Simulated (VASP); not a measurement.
BIr under changes of volume

One of the cells (10.832 Å³/atom); the others are scaled copies at fixed shape and fractional positions:

```xyz
2
Lattice="3.0373 0.0000 0.0000 -1.5186 2.6304 0.0000 0.0000 0.0000 2.7117" Properties=species:S:1:pos:R:3 pbc="T T T"
Ir    1.5186    0.8768    0.0000
B     0.0000    0.0000    1.3558
```

The cell comes from a database or a generator and needn't be the stable form of this composition.

| Property | Result |
| --- | --- |
| Program | VASP 6.6.1 |
| Functional | r2SCAN |
| Potentials or basis | VASP PAW PBE potentials, release 64 (Ir, B) |
| Cutoff | 520 eV |
| k mesh | 8 × 8 × 8 |
| Occupations | fermi-dirac, width 0.05 eV |
| Spin | no spin polarisation |

```csv
volume (Å³/atom),energy over the lowest point (meV/atom),pressure (GPa)
10.399,?,?
10.615,4.75,7.0
10.832,0.00,0.0
11.049,4.21,-6.3
11.265,16.44,-11.9
```

Q: What does the run at 10.399 Å³/atom give?

A: Energy over the lowest point 19.51 meV/atom; pressure 14.9 GPa.

Worked out: A Birch-Murnaghan fit of order 2 (a polynomial in V^(-2/3)) to the other rows has its minimum at 10.83 Å³/atom with B0 = V·E''(V) = 329 GPa at fixed shape and positions, which overstates the stiffness. It gives 19.30 meV/atom at 10.399 Å³/atom, against the run's 19.51, and -dE/dV = 14.7 GPa, against 14.9.

Energies are extrapolated to zero smearing.

Caveats: the PAW data sets were made with another functional, which shifts forces and pressure a little.

Run times: 4 timed runs behind this (r2SCAN equation of state; inputs of 2 atoms) took 26 to 29 s of wall time each, on one MPI rank of Intel Xeon Platinum 8488C (Sapphire Rapids). Launch command: `mpirun -np 1 vasp_std > vasp.out`. The hosts were shared with other jobs.
